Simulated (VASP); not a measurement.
Write the native input for VASP 6.6.1 that does the following.

* Task: single point
* Functional: r2SCAN
* Potentials or basis: VASP PAW PBE potentials, release 64 (Cd, Br)
* Cutoff: 520 eV
* k mesh: 6 × 6 × 6
* Occupations: gaussian, width 0.02 eV
* Spin: no spin polarisation
* Dipole correction: no
* Further INCAR settings: ALGO = Normal; EDIFF = 1e-06; NBANDS = 20

CdBr2:

```
CELL_PARAMETERS angstrom
2.00766 1.15913 6.54805
-2.00766 1.15913 6.54805
0.00000 -2.31825 6.54805
ATOMIC_POSITIONS crystal
Cd 0.00000 0.00000 0.00000
Br 0.25394 0.25394 0.25394
Br 0.74606 0.74606 0.74606
```

The input as run:

POSCAR

```
CdBr2
1.0
    2.0076641456      1.1591254349      6.5480459904
   -2.0076641456      1.1591254349      6.5480459904
    0.0000000000     -2.3182508699      6.5480459904
Cd Br
1 2
Direct
    0.0000000000      0.0000000000      0.0000000000
    0.2539391371      0.2539391371      0.2539391371
    0.7460608629      0.7460608629      0.7460608629
```

INCAR.step1

```
ALGO     = Normal         # electronic algorithm
EDIFF    = 1E-4           # SCF threshold, eV
ENCUT    = 520            # plane-wave cutoff, eV
GGA      = PE             # functional
ISMEAR   = 0              # smearing method
LASPH    = True           # aspherical terms in the spheres
LCHARG   = False          # write CHGCAR
LREAL    = False          # projectors in reciprocal space
LWAVE    = True           # write WAVECAR
NBANDS   = 20             # bands
NELM     = 80             # most SCF steps
PREC     = Accurate       # precision mode
SIGMA    = 0.02           # smearing width, eV
```

INCAR.step2

```
ALGO     = Normal         # electronic algorithm
EDIFF    = 1E-6           # SCF threshold, eV
ENCUT    = 520            # plane-wave cutoff, eV
ISIF     = 2              # what is computed and relaxed
ISMEAR   = 0              # smearing method
ISTART   = 1            
LASPH    = True           # aspherical terms in the spheres
LCHARG   = False          # write CHGCAR
LMIXTAU  = True         
LREAL    = False          # projectors in reciprocal space
LWAVE    = False          # write WAVECAR
METAGGA  = R2SCAN         # meta-GGA
NBANDS   = 20             # bands
NELM     = 80             # most SCF steps
PREC     = Accurate       # precision mode
SIGMA    = 0.02           # smearing width, eV
```

KPOINTS

```
k-points
0
Gamma
  6 6 6
```

Potentials or basis: VASP PAW PBE potentials, release 64 (Cd, Br).

Run with:

```sh
$ cat potpaw_PBE.64/Cd/POTCAR potpaw_PBE.64/Br/POTCAR > POTCAR
$ cp INCAR.step1 INCAR
$ mpirun -np 1 vasp_std > vasp.out
$ cp INCAR.step2 INCAR
$ mpirun -np 1 vasp_std > vasp.out
```

It gave:

```
Pressure               : 0.2 GPa
Largest force          : 0.033 eV/Å
Band gap on the k mesh : 3.50 eV (least direct gap 3.58 eV)
```

Caveat: the PAW data sets were made with another functional, which shifts forces and pressure a little.

Wall time 6.3 min on 1 thread of AMD EPYC 9R45 96-Core Processor (Zen 5), with other jobs on the host, peak memory 0.41 GiB.
